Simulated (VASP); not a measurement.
# MnS with revPBE: from relaxation to properties

Aim: relax MnS, then compute properties on the relaxed cell. The steps: relaxing cell and atoms (revPBE), density, ELF and potential (revPBE), band structure (revPBE), density of states (revPBE), zone-centre phonons (revPBE), electric field gradients (revPBE) and band structure (revPBE), changed input. The start is a computed cell from the Materials Project.

Calculated with VASP 6.6.1; revPBE, spin-polarised from a ferromagnetic start (one magnetic atom a cell); plane waves and PAW (Mn_pv, S), in the first sound run; inputs show where later runs differ.

### 1. The starting structure

Before any relaxation, the start is as follows. The structure is trigonal, space group R-3m (No. 166). The conventional cell has a = 3.660 Å, b = 3.660 Å, c = 8.913 Å, α = 90.00°, β = 90.00°, γ = 120.00°. Mn has 6 S at 2.58 Å nearest. Nearest to S lie 6 Mn at 2.58 Å. Farther neighbours and most contacts between anions are not listed.

### 2. Relaxing cell and atoms (revPBE)

Properties are meant for the cell that this level of theory prefers, so cell and atoms are relaxed first (ISIF = 3) until forces and stress are small; EDIFFG sets the threshold. revPBE by itself binds more weakly than PBE and expands cells; dispersion terms fitted to it are the larger for that.

Input file INCAR:

```
SYSTEM = MnS
PREC = Accurate
ENCUT = 400
EDIFF = 1E-06
NELM = 100
ISMEAR = 0
SIGMA = 0.05
LREAL = .FALSE.
ALGO = Normal
GGA = RE
ISPIN = 2
MAGMOM = 4 0
LMAXMIX = 4
LORBIT = 11
LWAVE = .FALSE.
LCHARG = .FALSE.
IBRION = 2
NSW = 60
ISIF = 3
EDIFFG = -0.01
```

Input file POSCAR:

```
MnS
1.0
    1.8299960138      1.0565486912      2.9709202777
   -1.8299960138      1.0565486912      2.9709202777
    0.0000000000     -2.1130973823      2.9709202777
Mn S
1 1
Direct
    0.0000000000      0.0000000000      0.0000000000
    0.5000000000      0.5000000000      0.5000000000
```

Input file KPOINTS:

```
Automatic mesh
0
Gamma
8 8 8
0 0 0
```

PAW data sets: Mn_pv and S (PBE family, release 64).

Launch:

```sh
mpirun -np 1 vasp_std
```

What it wrote:

```text
[banner, memory and clock lines left out]
running    1 mpi-ranks, on    1 nodes
 distrk:  each k-point on    1 cores,    1 groups
 distr:  one band on    1 cores,    1 groups

 POSCAR found type information on POSCAR MnS
 POSCAR found :  2 types and       2 ions
|                                                                             |
|               ----> ADVICE to this user running VASP <----                  |
|                                                                             |
|     You enforced a specific xc type in the INCAR file but a different       |
|     [... a line on the potential file left out ...]
|     I HOPE YOU KNOW WHAT YOU ARE DOING!                                     |
|                                                                             |

 LDA part: xc-table for (Slater+PW92), standard interpolation
 POSCAR, INCAR and KPOINTS ok, starting setup
 FFT: planning ... GRIDC
 FFT: planning ... GRID_SOFT
 FFT: planning ... GRID
 WAVECAR not read
 entering main loop
       N       E                     dE             d eps       ncg     rms          rms(c)
DAV:   1     0.119243230938E+03    0.11924E+03   -0.94838E+03  4108   0.109E+03
DAV:   2    -0.924765306170E+01   -0.12849E+03   -0.12281E+03  4215   0.302E+02
DAV:   3    -0.145346847439E+02   -0.52870E+01   -0.52581E+01  4769   0.685E+01
DAV:   4    -0.145997232676E+02   -0.65039E-01   -0.65015E-01  4679   0.786E+00
DAV:   5    -0.146009646114E+02   -0.12413E-02   -0.12413E-02  4899   0.110E+00    0.120E+01
DAV:   6    -0.135693688493E+02    0.10316E+01   -0.83563E+00  4090   0.361E+01    0.112E+01
DAV:   7    -0.135359505781E+02    0.33418E-01   -0.87480E-01  3954   0.137E+01    0.650E+00
DAV:   8    -0.135434948338E+02   -0.75443E-02   -0.53867E-02  4832   0.235E+00    0.339E+00
DAV:   9    -0.135395856760E+02    0.39092E-02   -0.13522E-02  4313   0.143E+00    0.286E-01
DAV:  10    -0.135402009324E+02   -0.61526E-03   -0.27384E-03  4517   0.468E-01    0.127E-01
DAV:  11    -0.135402309613E+02   -0.30029E-04   -0.25132E-04  4368   0.157E-01    0.949E-02
DAV:  12    -0.135402716103E+02   -0.40649E-04   -0.69407E-05  4348   0.706E-02    0.714E-02
DAV:  13    -0.135402826322E+02   -0.11022E-04   -0.11966E-05  4677   0.315E-02    0.345E-02
DAV:  14    -0.135402882563E+02   -0.56241E-05   -0.14097E-05  4089   0.406E-02    0.102E-02
DAV:  15    -0.135402890120E+02   -0.75568E-06   -0.12692E-06  3839   0.982E-03
   1 F= -.13540289E+02 E0= -.13539951E+02  d E =-.135403E+02  mag=     4.6724
 curvature:   0.00 expect dE= 0.000E+00 dE for cont linesearch  0.000E+00
 trial: gam= 0.00000 g(F)=  0.347E-61 g(S)=  0.296E-03 ort = 0.000E+00 (trialstep = 0.100E+01)
 search vector abs. value=  0.296E-03
 bond charge predicted
       N       E                     dE             d eps       ncg     rms          rms(c)
DAV:   1    -0.135433962833E+02   -0.31080E-02   -0.59545E-02  3900   0.327E+00    0.543E-01
DAV:   2    -0.135406800524E+02    0.27162E-02   -0.11342E-02  4061   0.180E+00    0.499E-01
DAV:   3    -0.135405799553E+02    0.10010E-03   -0.53033E-04  4307   0.313E-01    0.139E-01
DAV:   4    -0.135404954756E+02    0.84480E-04   -0.23572E-04  4720   0.109E-01    0.672E-02
DAV:   5    -0.135404705294E+02    0.24946E-04   -0.36739E-05  4404   0.736E-02    0.401E-02
DAV:   6    -0.135404655762E+02    0.49532E-05   -0.65915E-06  4761   0.266E-02    0.186E-02
DAV:   7    -0.135404652247E+02    0.35150E-06   -0.11235E-06  2760   0.126E-02
   2 F= -.13540465E+02 E0= -.13540109E+02  d E =-.176213E-03  mag=     4.6733
[...]
3 F= -.13540446E+02 E0= -.13540070E+02  d E =-.156996E-03  mag=     4.6749
[...]
4 F= -.13540471E+02 E0= -.13540108E+02  d E =-.182390E-03  mag=     4.6740
 curvature:  -0.44 expect dE=-0.294E-04 dE for cont linesearch -0.149E-06
 trial: gam= 0.25655 g(F)=  0.384E-59 g(S)=  0.661E-04 ort =-0.997E-05 (trialstep = 0.107E+01)
 search vector abs. value=  0.805E-04
 bond charge predicted
       N       E                     dE             d eps       ncg     rms          rms(c)
DAV:   1    -0.135409085893E+02   -0.43710E-03   -0.12149E-02  4173   0.123E+00    0.190E-01
DAV:   2    -0.135405767593E+02    0.33183E-03   -0.12609E-03  4194   0.571E-01    0.160E-01
DAV:   3    -0.135405518724E+02    0.24887E-04   -0.66464E-05  4446   0.114E-01    0.621E-02
DAV:   4    -0.135405302282E+02    0.21644E-04   -0.32549E-05  4846   0.504E-02    0.252E-02
DAV:   5    -0.135405257352E+02    0.44930E-05   -0.73635E-06  4340   0.377E-02    0.128E-02
DAV:   6    -0.135405257710E+02   -0.35801E-07   -0.16361E-06  2684   0.113E-02
   5 F= -.13540526E+02 E0= -.13540169E+02  d E =-.543694E-04  mag=     4.6734
 trial-energy change:   -0.000054  1 .order   -0.000048   -0.000068   -0.000029
 step:   1.4230(harm=  1.8673)  dis= 0.00000  next Energy=   -13.540531 (dE=-0.595E-04)
 reached required accuracy - stopping structural energy minimisation
```

The job ended after 86 s (1 MPI rank of Intel Xeon Platinum 8488C (Sapphire Rapids), shared host; peak memory 0.17 GiB).

The logs omit lines about the potential files and the build; timing stands in the text.

From OUTCAR (step 2):

```text
ion  position               nearest neighbor table
   1  0.000  0.000  0.000-   2 2.58   2 2.58   2 2.58   2 2.58   2 2.58   2 2.58
   2  0.500  0.500  0.500-   1 2.58   1 2.58   1 2.58   1 2.58   1 2.58   1 2.58

  LATTYP: Found a trigonal (rhomboedric) cell.
 ALAT       =     3.6457575130
 COS(alpha) =     0.4960879726

 Subroutine GETGRP returns: Found 12 space group operations
 (whereof 12 operations were pure point group operations)

The static configuration has the point symmetry D_3d.

 Found     65 irreducible k-points:

   k-points           NKPTS =     65   k-points in BZ     NKDIM =     65   number of bands    NBANDS=     15

   dimension x,y,z NGX =    24 NGY =   24 NGZ =   24
   dimension x,y,z NGXF=    48 NGYF=   48 NGZF=   48

   ENCUT  =  400.0 eV  29.40 Ry    5.42 a.u.   5.95  5.95  5.95*2*pi/ulx,y,z

   NELECT =      19.0000    total number of electrons

 k-points in reciprocal lattice and weights: Automatic mesh
   0.00000000  0.00000000  0.00000000       0.002
   0.12500000  0.00000000  0.00000000       0.012
   0.25000000  0.00000000  0.00000000       0.012
   0.37500000  0.00000000 -0.00000000       0.012
   0.50000000  0.00000000  0.00000000       0.006
   0.12500000  0.12500000  0.00000000       0.012
   0.25000000  0.12500000 -0.00000000       0.023
   0.37500000  0.12500000  0.00000000       0.023
   0.50000000  0.12500000 -0.00000000       0.023
[...]
-0.37500000  0.50000000  0.37500000       0.012
   0.50000000  0.50000000  0.50000000       0.002

 average (electrostatic) potential at core
       1 -68.3793       2 -85.1115

 E-fermi :   7.0475

 spin component 1
 k-point     1 :       0.0000    0.0000    0.0000
  band No.  band energies     occupation
    ...
      8       3.6444      1.00000
      9       3.6444      1.00000
     10       5.0591      1.00000
     11       5.0591      1.00000
     12       5.0675      1.00000
     13       8.8910      0.00000
     14      15.5779      0.00000
     15      15.5779      0.00000

 k-point     2 :       0.1250    0.0000    0.0000
  band No.  band energies     occupation
    ...
      8       3.6357      1.00000
      9       3.6369      1.00000
     10       4.5167      1.00000
     11       5.5731      1.00000
     12       5.5782      1.00000
     13       9.8082      0.00000
     14      14.4871      0.00000
     15      15.4479      0.00000

 k-point     3 :       0.2500    0.0000    0.0000
  band No.  band energies     occupation
    ...
      8       3.8142      1.00000
      9       3.8157      1.00000
     10       4.3205      1.00000
     11       6.4124      1.00000
     12       6.4149      1.00000
     13      10.6665      0.00000
     14      14.0174      0.00000
     15      14.1834      0.00000

 k-point     4 :       0.3750    0.0000   -0.0000
  band No.  band energies     occupation
    ...
      6       2.1506      1.00000
      7       2.1549      1.00000
      8       4.0056      1.00000
      9       4.0071      1.00000
     10       4.4122      1.00000
     11       7.1170      0.02466
     12       7.1172      0.02428
     13      10.1772      0.00000
     14      12.8896      0.00000
     15      12.8982      0.00000

 k-point     5 :       0.5000    0.0000    0.0000
  band No.  band energies     occupation
    ...
      6       2.0013      1.00000
      7       2.0058      1.00000
      8       4.0883      1.00000
      9       4.0899      1.00000
     10       4.4801      1.00000
     11       7.4117      0.00000
     12       7.4126      0.00000
     13       9.8345      0.00000
     14      12.3714      0.00000
     15      12.3807      0.00000

 k-point     6 :       0.1250    0.1250    0.0000
  band No.  band energies     occupation
    ...
      8       3.4696      1.00000
      9       3.6819      1.00000
     10       5.1112      1.00000
     11       5.1161      1.00000
     12       5.2596      1.00000
     13      10.2344      0.00000
     14      14.4530      0.00000
     15      15.1135      0.00000

  Total       -0.0143131     -0.0143131      0.0048647      0.0000000      0.0000000     -0.0000000
  in kB       -0.6631875     -0.6631875      0.2254024      0.0000000      0.0000000     -0.0000000
  external PRESSURE =      -0.3669908 kB  Pullay stress =       0.0000000 kB

  energy-cutoff  :      400.00
  volume of cell :       34.58
      direct lattice vectors                 reciprocal lattice vectors
     1.829041521  1.055997615  2.983808286     0.273367222  0.157828639  0.111714058
    -1.829041521  1.055997615  2.983808286    -0.273367222  0.157828639  0.111714058
     0.000000000 -2.111995229  2.983808286     0.000000000 -0.315657279  0.111714058

 POSITION                                       TOTAL-FORCE (eV/Angst)
 -----------------------------------------------------------------------------------
      0.00000      2.11200      5.96762         0.000000      0.000000     -0.000000
      0.00000      0.00000      4.47571        -0.000000     -0.000000      0.000000
 -----------------------------------------------------------------------------------
    total drift:                                0.000000      0.000000     -0.000000

  FREE ENERGIE OF THE ION-ELECTRON SYSTEM (eV)
  ---------------------------------------------------
  free  energy   TOTEN  =       -13.5405257710 eV

  energy  without entropy=      -13.5398125112  energy(sigma->0) =      -13.54016914

 reached required accuracy - stopping structural energy minimisation

 total charge
# of ion       s       p       d       tot
------------------------------------------
    1        0.215   6.168   4.931  11.314
    2        1.330   2.415   0.000   3.745
--------------------------------------------------
tot          1.544   8.584   4.931  15.059

 magnetization (x)
# of ion       s       p       d       tot
------------------------------------------
    1        0.052   0.041   4.149   4.242
    2        0.026   0.066   0.000   0.093
--------------------------------------------------
tot          0.078   0.107   4.149   4.334

[... 6 further parts left out ...]
```

The cell holds one magnetic atom, so no antiferromagnetic order fits into it. The k-mesh is coarse for a metal. LASPH is off, so gradient terms of the non-spherical density inside the spheres are left out; for open d or f shells this can shift gaps and moments. The PAW data sets were made with PBE, which is usual practice but a small mismatch for other functionals. The run keeps the 12 symmetry operations of its start, so it cannot find a distortion of lower symmetry.

Step by step:

```tsv
step	energy less that of the first step (eV)	largest force (eV/Å)	pressure (GPa)	volume (Å³)
1	0.0000	0.0000	0.20	34.47
2	-0.0002	0.0000	-0.02	34.57
3	-0.0002	0.0000	-0.20	34.65
4	-0.0002	0.0000	-0.11	34.61
5	-0.0002	0.0000	-0.04	34.58
```

```tsv
cell as run	before	after	change
a (Å)	3.646	3.656	+0.3 %
b (Å)	3.646	3.656	+0.3 %
c (Å)	3.646	3.656	+0.3 %
α (°)	60.26	60.04	-0.4 %
β (°)	60.26	60.04	-0.4 %
γ (°)	60.26	60.04	-0.4 %
volume (Å³/atom)	17.23	17.29	+0.3 %
```

The relaxed structure:

```cif
data_structure
_symmetry_space_group_name_H-M 'P 1'
_symmetry_Int_Tables_number 1
_cell_length_a 3.6556
_cell_length_b 3.6556
_cell_length_c 3.6556
_cell_angle_alpha 60.044
_cell_angle_beta 60.044
_cell_angle_gamma 60.044
_cell_volume 34.58
loop_
_atom_site_label
_atom_site_type_symbol
_atom_site_fract_x
_atom_site_fract_y
_atom_site_fract_z
_atom_site_occupancy
Mn1 Mn 0.00000 0.00000 0.00000 1
S2 S 0.50000 0.50000 0.50000 1
```

Numbers from this step:

```
electrons                                         : 19
bands                                             : 15
irreducible k-points                              : 65
symmetry operations                               : 12
free energy (TOTEN)                               : -13.54 eV
energy at zero smearing                           : -13.54 eV
Fermi energy                                      : 7.048 eV
pressure                                          : -0.03670 GPa
moment of the cell, from the last line of the log : 4.673 μB
metallic                                          : yes
SCF cycles over all ionic steps                   : 41
```

Spin moment in the PAW sphere by atom:

```tsv
atom	spin moment in the PAW sphere (μB)
Mn1	4.24
S2	0.09
```

It ends with forces that vanish by symmetry and a pressure of -0.04 GPa.

(Continued in part 2 of 5.)

[Lines on the potential files, build, host, timing and source positions are cut from VASP's logs without a mark.]

[Logs are printed without paths, hosts, clocks, repeated set-up lines and the standing remarks that a program may print on its own settings, such as how far it seeks lower states.]

[Hosts, paths, dates, database ids (printed as entryN), source tags and the programs' standing remarks are cut or masked in the printed files.]

[A measured line is paired with the nearest computed mode of its activity, which favours agreement.]

[In band tables of VASP the shares of atoms and orbitals are scaled to a sum of 1 inside the atoms' spheres.]
